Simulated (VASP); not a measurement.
# Be3N2 (P-3m1) in VASP: a series of runs, part 2 of 2

VASP 6.6.1. The steps go on from the part before.

## Step 4: Single point, PBEsol

This run uses another cell than the first one, of 6.68 Å³/atom.

INCAR

```
SYSTEM = Be3N2
  PREC = Accurate
  ENCUT = 520
  EDIFF = 1E-6
  ISMEAR = 0
  SIGMA = 0.02
  LREAL = .FALSE.
  LASPH = .TRUE.
  NELM = 60
  ALGO = Normal
  ISIF = 2
  LWAVE = .FALSE.
  LCHARG = .FALSE.
  GGA = PS
  NBANDS = 16
```

KPOINTS

```
Automatic mesh
0
G
  12 12 4
  0 0 0
```

POSCAR

```
Be3N2
1.0
    2.8741335600      0.0000000000      0.0000000000
   -1.4370667800      2.4890723400      0.0000000000
    0.0000000000      0.0000000000      4.6670220000
Be N
3 2
Direct
    0.0000000000      0.0000000000      0.0000000000
    0.6666666667      0.3333333333      0.6496330000
    0.3333333333      0.6666666667      0.3503670000
    0.3333333333      0.6666666667      0.7470580000
    0.6666666667      0.3333333333      0.2529420000
```

Potentials or basis: VASP PAW PBE potentials, release 64 (Be, N).

On the command line:

```sh
$ cat potpaw_PBE.64/Be/POTCAR potpaw_PBE.64/N/POTCAR > POTCAR
$ mpirun -np 1 vasp_std > vasp.out
```

OUTCAR:

```text
SYSTEM = Be3N2
   PREC = Accurate
   ENCUT = 520
   EDIFF = 1E-6
   ISMEAR = 0
   LREAL = .FALSE.
   LASPH = .TRUE.
   NELM = 60
   ISIF = 2
   GGA = PS

 ion  position               nearest neighbor table
   1  0.000  0.000  0.000-   4 2.04   5 2.04   5 2.04   4 2.04   5 2.04   4 2.04   3 2.33   2 2.33
                             3 2.33   2 2.33   3 2.33   2 2.33
   2  0.667  0.333  0.650-   4 1.72   4 1.72   4 1.72   5 1.85   3 2.17   3 2.17   3 2.17   1 2.33
                             1 2.33   1 2.33
   3  0.333  0.667  0.350-   5 1.72   5 1.72   5 1.72   4 1.85   2 2.17   2 2.17   2 2.17   1 2.33
                             1 2.33   1 2.33
   4  0.333  0.667  0.747-   2 1.72   2 1.72   2 1.72   3 1.85   1 2.04   1 2.04   1 2.04
   5  0.667  0.333  0.253-   3 1.72   3 1.72   3 1.72   2 1.85   1 2.04   1 2.04   1 2.04

  LATTYP: Found a hexagonal cell.
 ALAT       =     2.8741335600
 C/A-ratio  =     1.6238013657

  Lattice vectors:

 A1 = (   2.8741335600,   0.0000000000,   0.0000000000)
 A2 = (  -1.4370667800,   2.4890723400,   0.0000000000)
 A3 = (   0.0000000000,   0.0000000000,   4.6670220000)

Analysis of symmetry for initial positions (statically):
[... 181 lines left out ...]

 val. band max:        6.6990649712   @ k =   0.0833   0.0000   0.0000
 cond. band min:      10.7580088295   @ k =   0.5000   0.0000   0.5000
 fundamental gap:      4.0589438582
 Fermi energy:         6.8252818108

 k-point     1 :       0.0000    0.0000    0.0000
  band No.  band energies     occupation
      1     -10.1984      2.00000
      2      -7.5992      2.00000
      3      -1.3677      2.00000
      4       5.0621      2.00000
      5       5.0621      2.00000
      6       6.2057      2.00000
[... 433 lines left out ...]
      3       0.0564      2.00000
      4       3.3443      2.00000
      5       4.1711      2.00000
      6       4.3444      2.00000
[... 8 lines left out ...]
     15      18.1459      0.00000
     16      19.1299      0.00000

 [... further k-points ...]
[... 5 lines left out ...]
  --------------------------------------------------------------------------------------
  -------------------------------------------------------------------------------------
  Total       -3.0173835     -3.0173826     -1.1978862      0.0000000      0.0000000     -0.0000000
  in kB     -144.7960700   -144.7960308    -57.4833206      0.0000000      0.0000000     -0.0000000
  external PRESSURE =    -115.6918071 kB  Pullay stress =       0.0000000 kB

 VOLUME and BASIS-vectors are now :
 -----------------------------------------------------------------------------
  energy-cutoff  :      520.00
  volume of cell :       33.39
      direct lattice vectors                 reciprocal lattice vectors
     2.874133560  0.000000000  0.000000000     0.347930943  0.200878051  0.000000000
    -1.437066780  2.489072340  0.000000000     0.000000000  0.401756102  0.000000000
     0.000000000  0.000000000  4.667022000     0.000000000  0.000000000  0.214269399

 POSITION                                       TOTAL-FORCE (eV/Angst)
 -----------------------------------------------------------------------------------
      0.00000      0.00000      0.00000         0.000000      0.000000      0.000000
      1.43707      0.82969      3.03185         0.000000     -0.000000     -0.019430
     -0.00000      1.65938      1.63517        -0.000000      0.000000      0.019430
     -0.00000      1.65938      3.48654        -0.000000      0.000000     -0.124166
      1.43707      0.82969      1.18049         0.000000     -0.000000      0.124166
 -----------------------------------------------------------------------------------
    total drift:                                0.000000     -0.000000     -0.000000

  FREE ENERGIE OF THE ION-ELECTRON SYSTEM (eV)
  ---------------------------------------------------
  free  energy   TOTEN  =       -33.9329495168 eV

  energy  without entropy=      -33.9329495168  energy(sigma->0) =      -33.93294952
```

OSZICAR:

```text
N       E                     dE             d eps       ncg     rms          rms(c)
DAV:   1     0.404722886051E+02    0.40472E+02   -0.79750E+03  2216   0.937E+02
DAV:   2    -0.328129600372E+02   -0.73285E+02   -0.67244E+02  3136   0.215E+02
DAV:   3    -0.362198330941E+02   -0.34069E+01   -0.33849E+01  3184   0.447E+01
DAV:   4    -0.362473376164E+02   -0.27505E-01   -0.27501E-01  2408   0.463E+00
DAV:   5    -0.362476062177E+02   -0.26860E-03   -0.26860E-03  3064   0.368E-01    0.849E+00
DAV:   6    -0.339972005068E+02    0.22504E+01   -0.38534E+00  3000   0.155E+01    0.317E+00
DAV:   7    -0.339584214598E+02    0.38779E-01   -0.41805E-01  2760   0.461E+00    0.229E+00
DAV:   8    -0.339385403441E+02    0.19881E-01   -0.64626E-02  2968   0.217E+00    0.604E-01
DAV:   9    -0.339328581385E+02    0.56822E-02   -0.15215E-02  2840   0.106E+00    0.118E-01
DAV:  10    -0.339329432900E+02   -0.85152E-04   -0.71480E-04  2672   0.240E-01    0.547E-02
DAV:  11    -0.339329495370E+02   -0.62470E-05   -0.29960E-05  2928   0.452E-02    0.266E-02
DAV:  12    -0.339329495940E+02   -0.56990E-07   -0.12729E-05  3136   0.253E-02    0.471E-03
DAV:  13    -0.339329495168E+02    0.77232E-07   -0.66897E-07  1368   0.757E-03
   1 F= -.33932950E+02 E0= -.33932950E+02  d E =-.593822E-21
```

Run time: 48 s. Hardware: 1 thread of Intel Xeon 8259CL, shared host; peak memory 0.16 GiB.

What came out:

```
Free energy            : -33.9329 eV
Pressure               : -11.6 GPa
Largest force          : 0.124 eV/Å
Band gap on the k mesh : 4.06 eV (least direct gap 5.83 eV)
```

Forces on the atoms (eV/Å):
```
Be   0.000  0.000  0.000
Be   0.000  0.000 -0.019
Be   0.000  0.000  0.019
N    0.000  0.000 -0.124
N    0.000  0.000  0.124
```

Levels at points of the mesh, in eV from the valence-band top:
| k point | band 5 | band 6 | band 7 | band 8 | band 9 | band 10 | band 11 | band 12 |
| --- | --- | --- | --- | --- | --- | --- | --- | --- |
| (0.00, 0.00, 0.00) | -1.64 | -0.49 | -0.49 | -0.03 | 5.80 | 6.43 | 7.83 | 7.83 |
| (0.50, 0.00, 0.00) | -4.81 | -4.05 | -2.62 | -1.58 | 5.53 | 6.90 | 7.52 | 8.41 |
| (0.00, 0.00, 0.50) | -1.40 | -1.40 | -0.70 | -0.70 | 5.90 | 7.42 | 7.42 | 8.12 |
| (0.50, 0.00, 0.50) | -3.23 | -2.80 | -2.38 | -2.31 | 4.06 | 6.90 | 7.08 | 8.46 |

Caveat: the cell stands under tension; the PAW data sets were made with another functional, which shifts forces and pressure a little. A k mesh can miss the band edges.

## Step 5: Summary

```tsv
cell	gap on the mesh (eV)	pressure (GPa)	largest force (eV/Å)
a = 2.818, b = 2.818, c = 4.667 Å, angles 90.0, 90.0, 120.0°, 5 atoms	4.17	-2.8	0.04
a = 2.846, b = 2.846, c = 4.667 Å, angles 90.0, 90.0, 120.0°, 5 atoms	4.11	-7.4	0.04
a = 2.874, b = 2.874, c = 4.667 Å, angles 90.0, 90.0, 120.0°, 5 atoms	4.06	-11.6	0.12
```

Alike in all rows: task single point; level PBEsol; potentials or basis VASP PAW PBE potentials, release 64 (Be, N); no spin polarisation; k mesh 12 × 12 × 4; cutoff (eV) 520; smearing gaussian 0.02 eV.

Caveats: the PAW data sets were made with another functional, which shifts forces and pressure a little; the cell stands under tension (at least some runs).

Total energies depend on the potentials used, so only differences within one code and one set of settings carry meaning.
